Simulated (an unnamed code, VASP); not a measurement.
# Al2O3 in two plane-wave programs

Wanted: the spread between two codes on one cell, functional and k mesh. Of the first pair: The structure shown is frame 70 of the unnamed code's trajectory.

Method: plane waves, with VASP 6.6.1 beside it; RPBE, in the unnamed code.

**1. The structure**

The cell holds 125 atoms: 50 Al and 75 O. Cell: a = 11.504 Å, b = 11.504 Å, c = 11.504 Å, α = 90.0°, β = 90.0°, γ = 90.0°. As first built, before any earlier steps moved the atoms or strained the cell (in the runner's words): 125 atoms (50 Al, 75 O) placed at random at 2.78 g/cm^3, melted at 4500 K for 20 ps at fixed volume with the Morse and Coulomb pair potential with partial charges (Pedone, Malavasi, Menziani, Cormack and Segre, J. Phys. Chem. B 110, 11780 (2006)). Snapshot at the end of a hold of 20 ps at 3000 K and fixed volume.

**2. The unnamed code: dynamics, RPBE**

The unnamed code runs on its default PAW (the set named soft_2) files.

One frame of this run of dynamics is then solved in both programs, so the motion causes no difference.

input.yaml

```yaml
crystal:
  lattice:
    - [11.5042, 0.0, 0.0]
    - [0.0, 11.5042, 0.0]
    - [0.0, 0.0, 11.5042]
  atoms:
    - { symbol: Al, position: [0.65314, 0.68192, 0.29885] }
    - { symbol: Al, position: [0.29172, 0.14787, 0.0689] }
    - { symbol: Al, position: [0.56479, 0.24481, 0.11391] }
    - { symbol: Al, position: [0.3264, 0.33653, 0.8605] }
    - { symbol: Al, position: [0.32333, 0.02505, 0.31852] }
    - { symbol: Al, position: [0.56026, 0.95582, 0.6681] }
    - { symbol: Al, position: [0.11434, 0.47586, 0.91781] }
    - { symbol: Al, position: [0.5233, 0.18764, 0.47486] }
    - { symbol: Al, position: [0.26853, 0.71807, 0.35121] }
    - { symbol: Al, position: [0.19734, 0.5168, 0.43873] }
    - { symbol: Al, position: [0.70446, 0.15392, 0.66443] }
    - { symbol: Al, position: [0.04536, 0.93824, 0.43875] }
    - { symbol: Al, position: [0.74004, 0.10474, 0.93837] }
    - { symbol: Al, position: [0.71468, 0.9309, 0.09532] }
    - { symbol: Al, position: [0.79903, 0.83618, 0.71672] }
    - { symbol: Al, position: [0.7435, 0.30037, 0.48188] }
    - { symbol: Al, position: [0.3755, 0.63691, 0.87434] }
    - { symbol: Al, position: [0.37701, 0.74749, 0.07491] }
    - { symbol: Al, position: [0.07982, 0.4217, 0.22274] }
    - { symbol: Al, position: [0.18982, 0.02194, 0.8991] }
    - { symbol: Al, position: [0.44512, 0.43453, 0.08796] }
    - { symbol: Al, position: [0.46097, 0.03497, 0.98128] }
    - { symbol: Al, position: [0.55288, 0.84038, 0.89336] }
    - { symbol: Al, position: [0.23017, 0.28465, 0.44563] }
    - { symbol: Al, position: [0.18837, 0.61031, 0.13941] }
    - { symbol: Al, position: [0.01331, 0.0179, 0.71035] }
    - { symbol: Al, position: [0.18914, 0.61058, 0.70269] }
    - { symbol: Al, position: [0.9497, 0.19376, 0.53548] }
    - { symbol: Al, position: [0.04784, 0.39386, 0.59794] }
    - { symbol: Al, position: [0.79056, 0.12901, 0.30918] }
[... 89 atom lines left out ...]
    - { symbol: O, position: [0.85147, 0.22006, 0.42916] }
    - { symbol: O, position: [0.9932, 0.38366, 0.74502] }
    - { symbol: O, position: [0.7958, 0.70024, 0.78579] }
    - { symbol: O, position: [0.24424, 0.75817, 0.98209] }
    - { symbol: O, position: [0.69987, 0.55409, 0.19427] }
    - { symbol: O, position: [0.82438, 0.69666, 0.27146] }
kpoints:
  mp_grid: { grid: [1, 1, 1] }
hamiltonian:
  xc: rpbe
scf:
  occupations: { method: fermi_dirac, width: 0.259 }
output:
  forces: true
md:
  timestep: 1.0
  n_steps: 210
  ensemble: nvt_langevin
  temperature: 400
  initial_velocities: maxwell_boltzmann
  seed: 4661
```

Command:

```
dft run input.yaml --threads 4 --pin off --max-ram 8192MiB --backend cpu --events-out ev --progress --plain --runs-dir out
```

Numbers of over 12 decimals in the logs are rounded to 6 here.

The program printed:

```text
Warning: md: disabling space-group detection — thermal motion breaks the input geometry's symmetry, so no spatial operation reduces the k-mesh or symmetrises the density; time reversal is kept, so that k and −k are solved as one point where they differ and the mesh holds both, and exact exchange and, on two spinor components, a DFT+U term hold to it where the run has them: on two components no moment then forms, and  [...]
band count auto-derived: 452 (N_el = 600.0; filled up to band 300; 425 by the electrons, moments and atoms)
Engine: dft, aarch64-unknown-linux-gnu
Pseudopotentials: kind: paw
Pseudopotential: Al, paw, valence charge 3, recommended cutoff 420 eV (normal), Al.paw
Pseudopotential: O, paw, valence charge 6, recommended cutoff 420 eV (normal), O.paw
Functional definition: RPBE
  parameter kappa = 0.804
  parameter beta = 0.066725
  exchange = rpbe_x(kappa = kappa, mu = beta*pi^2/3)
  correlation = pbe_c(beta = beta)
Crystal: 125 atoms, lattice volume = 1522.542 Å³
Basis set: ecut = 420 eV, 29711 PW (Γ), exchange–correlation on 160×160×160 points (8 copies of the dense FFT grid, shifted against one another)
Bands: 452, of which v1, the nominal top of the filled ones, is band 300 counted from 1 (299 counted from 0)
Symmetry: 1 space group operations
k-points: 1
Non-local potential: Al, projectors of the file, l = 0: 2, l = 1: 2, l = 2: 1
Non-local potential: O, projectors of the file, l = 0: 2, l = 1: 2, l = 2: 1
PAW form: soft (Blöchl's): semilocal exchange-correlation on the pseudo side does not see the compensation charge
PAW frozen core: Al, regenerated for the run's functional, and the local potential with it (the file was generated under x = pbe(κ = 0.804, μ = 0.219515), c = pbe(β = 0.066725))
PAW frozen core: O, regenerated for the run's functional, and the local potential with it (the file was generated under x = pbe(κ = 0.804, μ = 0.219515), c = pbe(β = 0.066725))
PAW one-centre angular grid: Al, 110 points (default); XC on 64 Gauss nodes
PAW one-centre angular grid: O, 110 points (default); XC on 64 Gauss nodes
Initial density: superposition of atomic densities (neutral atoms: chi_scale 0, normalization atom), corrected by the library's trained network
Initial wavefunctions: pseudopotential atomic-orbital guess
Functional: x = rpbe, c = pbe(β = 0.066725)
SCF iter   1: F=—  HF=-69791.891078 eV  |F-HF|=—  |Δ(HF+E_count)|=         —  Δρ=5.99e-3  dr2=7.59e-1  ethr=1.77e-3  ⟨swp⟩=5.0  Hψ=1946  notcnv=0  defer=46
preconditioner: auto → LDOS  [insulator: Δε(μ)=0.990 eV  Ē_g=14.935 eV  σ=0.259 eV  W_gap=0.69  n_scr=340 (ndim 8)  ℏωp=23.3 eV  f_vac=0.054  D(μ)=3.51/eV (n_scr^D=6)  ε∞_Penn≈3.4  β→1.0]
SCF iter   2: F=—  HF=-69792.223191 eV  |F-HF|=—  |Δ(HF+E_count)|=   3.32e-1  Δρ=1.08e-2  dr2=1.80e0  ethr=1.26e-4  ⟨swp⟩=2.0  Hψ=829  notcnv=0  defer=47
SCF iter   3: F=—  HF=-69791.825314 eV  |F-HF|=—  |Δ(HF+E_count)|=   3.98e-1  Δρ=3.15e-3  dr2=1.33e-1  ethr=1.26e-4  ⟨swp⟩=3.0  Hψ=679  notcnv=0  defer=47
SCF iter   4: F=—  HF=-69791.796884 eV  |F-HF|=—  |Δ(HF+E_count)|=   2.84e-2  Δρ=9.01e-4  dr2=1.12e-2  ethr=2.21e-5  ⟨swp⟩=2.0  Hψ=755  notcnv=0  defer=46
SCF iter   5: F=—  HF=-69791.794469 eV  |F-HF|=—  |Δ(HF+E_count)|=   2.42e-3  Δρ=1.69e-4  dr2=5.03e-4  ethr=1.87e-6  ⟨swp⟩=2.0  Hψ=633  notcnv=0  defer=46
SCF iter   6: F=—  HF=-69791.794583 eV  |F-HF|=—  |Δ(HF+E_count)|=   1.15e-4  Δρ=8.36e-5  dr2=1.07e-4  ethr=8.39e-8  ⟨swp⟩=2.0  Hψ=649  notcnv=0  defer=46
SCF iter   7: F=—  HF=-69791.794627 eV  |F-HF|=—  |Δ(HF+E_count)|=   4.34e-5  Δρ=4.01e-5  dr2=2.53e-5  ethr=1.78e-8  ⟨swp⟩=2.0  Hψ=649  notcnv=0  defer=46
SCF iter   8: F=—  HF=-69791.794434 eV  |F-HF|=—  |Δ(HF+E_count)|=   1.93e-4  Δρ=1.57e-5  dr2=3.50e-6  ethr=4.21e-9  ⟨swp⟩=2.0  Hψ=703  notcnv=0  defer=46
SCF iter   9: F=—  HF=-69791.794437 eV  |F-HF|=—  |Δ(HF+E_count)|=   2.68e-6  Δρ=7.04e-6  dr2=6.64e-7  ethr=5.83e-10  ⟨swp⟩=2.0  Hψ=702  notcnv=0  defer=46
SCF iter  10: F=—  HF=-69791.794437 eV  |F-HF|=—  |Δ(HF+E_count)|=   5.45e-7  Δρ=2.93e-6  dr2=1.27e-7  ethr=1.11e-10  ⟨swp⟩=2.0  Hψ=702  notcnv=0  defer=46
SCF iter  11: F=-69791.794437 eV  HF=-69791.794437 eV  |F-HF|=1.60e-8  |Δ(HF+E_count)|=   5.22e-8  Δρ=1.19e-6  dr2=2.05e-8  ethr=1.67e-11  ⟨swp⟩=4.0  Hψ=1070  notcnv=0
SCF 1 converged in 11 iterations: F = -69791.794437 eV  dr2 = 2.05e-8
  greatest PAW one-centre occupation: 0.879 electrons in one spin orbital (limit 2), on the O atom at site 96 (counted from 0), in its partial waves of l = 0
[...]
SCF iter   3: F=—  HF=-69853.285094 eV  |F-HF|=—  |Δ(HF+E_count)|=   2.39e-3  Δρ=4.43e-4  dr2=2.48e-3  ethr=1.84e-6  ⟨swp⟩=2.0  Hψ=676  notcnv=0
SCF iter   4: F=—  HF=-69853.284618 eV  |F-HF|=—  |Δ(HF+E_count)|=   4.75e-4  Δρ=1.01e-4  dr2=1.49e-4  ethr=4.13e-7  ⟨swp⟩=2.0  Hψ=691  notcnv=0
SCF iter   5: F=—  HF=-69853.284666 eV  |F-HF|=—  |Δ(HF+E_count)|=   4.79e-5  Δρ=5.95e-5  dr2=4.47e-5  ethr=2.49e-8  ⟨swp⟩=2.0  Hψ=689  notcnv=0
SCF iter   6: F=—  HF=-69853.286344 eV  |F-HF|=—  |Δ(HF+E_count)|=   1.68e-3  Δρ=1.68e-5  dr2=3.48e-6  ethr=7.46e-9  ⟨swp⟩=2.0  Hψ=752  notcnv=0
SCF iter   7: F=—  HF=-69853.286347 eV  |F-HF|=—  |Δ(HF+E_count)|=   3.69e-6  Δρ=9.52e-6  dr2=1.14e-6  ethr=5.80e-10  ⟨swp⟩=2.0  Hψ=696  notcnv=0
SCF iter   8: F=—  HF=-69853.286347 eV  |F-HF|=—  |Δ(HF+E_count)|=   1.15e-7  Δρ=3.19e-6  dr2=1.27e-7  ethr=1.91e-10  ⟨swp⟩=2.0  Hψ=680  notcnv=0
SCF iter   9: F=-69853.286348 eV  HF=-69853.286348 eV  |F-HF|=2.38e-8  |Δ(HF+E_count)|=   4.75e-8  Δρ=1.11e-6  dr2=1.59e-8  ethr=1.67e-11  ⟨swp⟩=4.0  Hψ=1007  notcnv=0
SCF 211 converged in 9 iterations: F = -69853.286348 eV  dr2 = 1.59e-8
md step   210: t =   210.00 fs  T =   644.1 K  F+E_penalty+E_count = -69853.28634754 eV  E_kin = 10.406933 eV  (9 SCF iters)
SCF converged after 9 iterations
Free energy (F): -69853.286348 eV
Harris-Foulkes:  -69853.286348 eV  (|F-HF|=2.38e-8)
Internal energy: -69853.114767 eV  (E = F + TS)
E sigma→0 (E₀):  -69853.200557 eV
Entropy (-TS):   -0.171581 eV (-1.373 meV/atom)
Fermi energy:    6.171657 eV
--- Per-component energies (eV) ---
  E_band       = -1344.063098
  E_kinetic    = 14563.544297
  E_local      = -35037.884011  (includes V_loc(G=0)·N_el)
  E_nonlocal   = 3981.689747
  E_hartree    = 13294.883992
  E_xc         = -7620.044186
  E_vxc        = -8601.039136  (∫ρ·V_xc dr)
  E_paw        = -35491.607912  (= ΣΔE_a)
  E_vpaw       = -2840.330474  (= ΣTr[D̂ρ^β])
  E_aug_tail   = 0.185341  (compensation charges beyond the density's cutoff)
  E_ewald      = -23541.451370
  E_core_change = -2.430664  (= ΣΔE_core)
  E_smearing   = -0.171581  (= −TS)
  E_closure    = -0.000000  (closes the sum)
  Σ components = -69853.286348   (vs F -69853.286348, Δ=0.00e0)
--- Forces (eV/Å), atoms counted from 1 ---
  atom   1  Al     1.45190506     0.70762327    -3.12315164
  atom   2  Al     0.39086957    -2.40315307     2.15174535
  atom   3  Al     0.61940860    -1.69920768     1.32667619
  atom   4  Al    -2.11351472     1.71358335    -0.22948636
  atom   5  Al    -0.02962172     0.30280790     0.25194300
  atom   6  Al    -1.34618432     2.26568709    -0.34789947
  atom   7  Al     2.28737103    -0.46272199    -3.14894475
  atom   8  Al     0.89485374     0.63384997    -1.07491094
  atom   9  Al     1.22885486     1.38627035    -1.23509747
  atom  10  Al    -0.45647453     0.02096183     0.67526341
  atom  11  Al     0.78523353     0.43418403    -0.61845391
  atom  12  Al    -1.14660017     1.35454706     0.49313237
  atom  13  Al     0.20488983    -1.32278490     0.50219493
  atom  14  Al    -0.15589860    -0.69023321    -0.01169195
  atom  15  Al    -1.44992967    -0.67549537     2.17584283
  atom  16  Al    -0.58317854     1.44802093    -0.75400152
  atom  17  Al    -0.27988053     0.61505052     0.54261977
  atom  18  Al    -0.99650835     3.18993214     0.22147291
  atom  19  Al    -0.52832613    -0.11646041    -0.20981311
  atom  20  Al    -0.26669763    -0.48801857     0.89026175
  atom  21  Al     1.69872311    -0.11345459     1.72669477
  atom  22  Al     0.95958375    -1.09659541     0.08357893
  atom  23  Al     0.44980624     0.94493851     0.31091991
  atom  24  Al     0.79234042    -1.66695558     0.34050412
[...]
atom 118  O      0.84869212     0.16435029     0.16799688
  atom 119  O      1.21161573    -0.08053667    -0.52647793
  atom 120  O      0.53797844     0.06588248     0.04623504
  atom 121  O     -0.45509980    -0.83224251     1.98434595
  atom 122  O     -0.62249419     0.08505595    -0.70021561
  atom 123  O     -2.40620479    -0.12576636     0.28762213
  atom 124  O     -0.04681260     0.64330753     0.58477621
  atom 125  O      0.48682710     0.92567670     0.26435416
  max |Σ_I F_I| component: 1.25e-4 eV/Å
--- MD trajectory: 210 steps, t = 0.0 → 210.0 fs ---
  final state: T = 644.1 K   F+E_penalty+E_count = -69853.28634754 eV   E_kin = 10.406933 eV
```

It took 53 min on 4 threads of Arm Neoverse V1, shared host; peak memory 2.3 GiB.

The column dr2 measures how far the density is from self-consistency, as an energy; F and HF (Harris–Foulkes) agree once it is small.

**3. VASP: single point, RPBE, pair 1**

The same cell, functional, mesh and smearing now go to VASP, with its own data sets.

Lines of VASP's logs that name or quote its potential files are left out.

INCAR

```
SYSTEM = Al2O3
PREC = Accurate
ENCUT = 520
EDIFF = 1E-06
NELM = 120
ISMEAR = -1
SIGMA = 0.259
LREAL = Auto
ALGO = Normal
GGA = RP
NBANDS = 400
LORBIT = 11
LWAVE = .FALSE.
LCHARG = .FALSE.
ISIF = 2
LASPH = .TRUE.
GGA_COMPAT = .FALSE.
EFERMI = MIDGAP
NCORE = 4
```

POSCAR

```
Al2O3
1.0
   11.5042000000      0.0000000000      0.0000000000
    0.0000000000     11.5042000000      0.0000000000
    0.0000000000      0.0000000000     11.5042000000
Al O
50 75
Direct
    0.6627579493      0.6732845396      0.2487787069
    0.3204047218      0.1805775282      0.0709132317
    0.6103336173      0.2175987900      0.0998504894
    0.3036543176      0.3464908468      0.8467081588
    0.3064098329      0.0559447854      0.3511413223
    0.5592826968      0.9608751586      0.6758835903
    0.1335599172      0.4667599659      0.9222544810
    0.5142991255      0.1710071104      0.4683767667
    0.2603657795      0.7391474418      0.3482554198
    0.1859060169      0.5189669860      0.4480537543
    0.7075763634      0.1824116410      0.6689730707
    0.0166113246      0.9832669808      0.4267571843
    0.7490568662      0.0900019123      0.9127362181
    0.7233271327      0.9096069262      0.1421480850
    0.8021679039      0.8105300673      0.7364875437
    0.7330366301      0.2943620591      0.4776864102
    0.4096069262      0.5852558196      0.8547400080
    0.3998105040      0.7246223119      0.0746944594
    0.0974600581      0.4047130613      0.2179291042
    0.1789346500      0.0664887606      0.9197771249
    0.4553728204      0.4149527998      0.0738860590
    0.4718363728      0.0165591697      0.9859877262
    0.6035100224      0.8233949340      0.8956207298
    0.2308635107      0.2635472262      0.4194989656
    0.1955807444      0.6093165974      0.1640183585
    0.9947758210      0.9546513447      0.7049946976
    0.1684254446      0.6724848316      0.7060812573
    0.9524695329      0.2103666487      0.5358303924
    0.0497122790      0.4325550668      0.6032753255
    0.8035760853      0.1532744563      0.3013247336
[... 89 atom lines left out ...]
    0.9078771231      0.2458580345      0.3900662367
    0.9585194972      0.3734201422      0.7421811165
    0.8296709028      0.6697553937      0.7821230507
    0.2440760766      0.6849759218      0.0284852489
    0.6969280784      0.5730428887      0.1250847517
    0.8321395664      0.6838372073      0.2748822169
```

KPOINTS

```
Automatic mesh
0
Gamma
1 1 1
0 0 0
```

The projector-augmented-wave data sets are Al and O (PBE family, release 64).

Command:

```
mpirun -np 16 vasp_gam
```

The program printed:

```text
[banner, memory and clock lines left out]
running   16 mpi-ranks, on    1 nodes
[...]
|                                                                             |
|               ----> ADVICE to this user running VASP <----                  |
|                                                                             |
|     You enforced a specific xc type in the INCAR file but a different       |
|     [... a line on the potential file left out ...]
|     I HOPE YOU KNOW WHAT YOU ARE DOING!                                     |
|                                                                             |

 LDA part: xc-table for (Slater+PW92), standard interpolation
 POSCAR, INCAR and KPOINTS ok, starting setup
[...]
entering main loop
       N       E                     dE             d eps       ncg     rms          rms(c)
DAV:   1     0.506263957480E+04    0.50626E+04   -0.34345E+05   816   0.146E+03
DAV:   2    -0.485115452259E+03   -0.55478E+04   -0.53062E+04  1000   0.346E+02
DAV:   3    -0.965921564551E+03   -0.48081E+03   -0.47598E+03   944   0.105E+02
DAV:   4    -0.975116381341E+03   -0.91948E+01   -0.91549E+01   944   0.161E+01
[...]
DAV:  17    -0.832335724802E+03   -0.11347E-04   -0.33565E-05   952   0.129E-02    0.818E-03
DAV:  18    -0.832335726062E+03   -0.12598E-05   -0.59373E-06   896   0.546E-03    0.390E-03
DAV:  19    -0.832335726749E+03   -0.68729E-06   -0.24544E-06   656   0.332E-03
   1 F= -.83233573E+03 E0= -.83215739E+03  d E =-.356676E+00
```

OUTCAR, selected parts (step 3):

```text
  FREE ENERGIE OF THE ION-ELECTRON SYSTEM (eV)
  ---------------------------------------------------
  free  energy   TOTEN  =      -832.3357267493 eV

  energy  without entropy=     -831.9790503307  energy(sigma->0) =     -832.15738854

[... 2 further parts left out ...]
[key lines of the parts left out:]
E-fermi :   5.0645
```

The run ends at a pressure of 0.31 GPa, with forces up to 6.1 eV/Å.

**4. Comparison**

Known differences besides the potentials themselves: the cutoff is 420 eV in the unnamed code and 520 eV in VASP (PREC = Accurate, projectors in real space); the unnamed code makes its cores anew for this functional, VASP keeps those of its PBE data sets. Total energies have different zeros and are not compared.

Forces on 8 of the 125 atoms, those with the largest forces and the largest differences (eV/Å; atoms numbered as in POSCAR):

```tsv
atom	unnamed code x, y, z	VASP x, y, z
Al4	5.952, -0.986, 0.508	5.950, -0.981, 0.505
Al15	4.301, 1.736, -1.046	4.348, 1.730, -1.065
Al24	-1.939, -0.317, -1.770	-1.954, -0.353, -1.795
O54	3.514, 0.250, 2.281	3.515, 0.240, 2.277
O58	-2.226, 0.854, -2.982	-2.232, 0.875, -2.985
O70	-3.866, 0.202, 0.851	-3.906, 0.204, 0.868
O73	-4.037, -0.465, 0.548	-4.059, -0.478, 0.537
O101	0.372, 4.513, 2.333	0.373, 4.579, 2.345
```

The forces differ by 13 meV/Å r.m.s., which is 0.9 % of the r.m.s. force of 1.382 eV/Å (both taken over all components).

**5. The unnamed code: dynamics, RPBE**

One frame of this run of dynamics is then solved in both programs, so the motion causes no difference.

The structure compared here is frame 140 of the unnamed code's trajectory.

This is the run of step 2 again, met here at its other cell.

**6. VASP: single point, RPBE, pair 2**

The same cell, functional, mesh and smearing now go to VASP, with its own data sets.

INCAR is that of step 3.

POSCAR

```
Al2O3
1.0
   11.5042000000      0.0000000000      0.0000000000
    0.0000000000     11.5042000000      0.0000000000
    0.0000000000      0.0000000000     11.5042000000
Al O
50 75
Direct
    0.6667130265      0.6657481615      0.2354966012
    0.3244119539      0.1495193060      0.0791797778
    0.6092557501      0.1763529841      0.0867943881
    0.3346169225      0.3121034057      0.8529232802
    0.3101128284      0.0542410598      0.3478034109
    0.5749813112      0.9244710627      0.6882182160
    0.1534656908      0.4895081796      0.9141878618
    0.4892213279      0.1768658403      0.4736704856
    0.2826793693      0.7346186610      0.3633107908
    0.1453295318      0.5269206029      0.4371533875
    0.6967194590      0.1771266146      0.6712070374
    0.9812155561      0.9889866310      0.3942125485
    0.7371655569      0.0422541333      0.8934997653
    0.7201891483      0.9059560856      0.1340293110
    0.8253855114      0.8016811252      0.7230837433
    0.7507953617      0.3067662245      0.4689243928
    0.4092939970      0.5828480033      0.8349906990
    0.3950470263      0.7081152970      0.0616905130
    0.0574659690      0.4032701100      0.1847759949
    0.1811773092      0.0504859095      0.9286260670
    0.4867005094      0.3969332939      0.0656455903
    0.4814328680      0.9889170911      0.9781471115
    0.6040924184      0.7968915700      0.8892404513
    0.2416943377      0.3107647642      0.4232193460
    0.1948592688      0.5995636376      0.1588550269
    0.0088750196      0.9632134351      0.6839328245
    0.1482415118      0.6668868761      0.7277950661
    0.9456807079      0.1870881939      0.5136124198
    0.0175501121      0.4386571861      0.6155925662
    0.7480746162      0.1460683924      0.3024199857
[... 89 atom lines left out ...]
    0.8687088194      0.2423549660      0.3737852263
    0.9348672659      0.4400740599      0.7373915613
    0.8214130491      0.6619843188      0.7846004068
    0.2390431321      0.7052554719      0.0258514282
    0.6699205508      0.5769110412      0.1181916170
    0.8457432938      0.6817423202      0.2278037586
```

KPOINTS is that of step 3.

Command:

```
mpirun -np 16 vasp_gam
```

The program printed:

```text
[banner, memory and clock lines left out]
running   16 mpi-ranks, on    1 nodes
[...]
[... a notice as in an earlier step ...]

 LDA part: xc-table for (Slater+PW92), standard interpolation
 POSCAR, INCAR and KPOINTS ok, starting setup
[...]
entering main loop
       N       E                     dE             d eps       ncg     rms          rms(c)
DAV:   1     0.501543927485E+04    0.50154E+04   -0.34423E+05   816   0.146E+03
DAV:   2    -0.511629951954E+03   -0.55271E+04   -0.52946E+04   992   0.345E+02
DAV:   3    -0.976487863026E+03   -0.46486E+03   -0.46051E+03   944   0.104E+02
DAV:   4    -0.985106052669E+03   -0.86182E+01   -0.85816E+01   936   0.156E+01
[...]
DAV:  17    -0.844537707834E+03   -0.29631E-05   -0.69609E-05   952   0.192E-02    0.933E-03
DAV:  18    -0.844537709129E+03   -0.12950E-05   -0.94357E-06   896   0.605E-03    0.633E-03
DAV:  19    -0.844537709816E+03   -0.68703E-06   -0.32012E-06   792   0.431E-03
   1 F= -.84453771E+03 E0= -.84436934E+03  d E =-.336747E+00
```

OUTCAR, selected parts (step 6):

```text
  FREE ENERGIE OF THE ION-ELECTRON SYSTEM (eV)
  ---------------------------------------------------
  free  energy   TOTEN  =      -844.5377098162 eV

  energy  without entropy=     -844.2009628492  energy(sigma->0) =     -844.36933633

[... 1 part as in an earlier step ...]
```

The run ends at a pressure of -0.52 GPa, with forces up to 6.7 eV/Å.

(Part 1 of 2 ends here.)

[Lines on the potential files, build, host, timing and source positions are cut from VASP's logs without a mark.]

[Logs are printed without paths, hosts, clocks, repeated set-up lines and the standing remarks that a program may print on its own settings, such as how far it seeks lower states.]

[Hosts, paths, dates, database ids (printed as entryN), source tags and the programs' standing remarks are cut or masked in the printed files.]

[VASP runs that did not converge can be left out without a line of their own.]
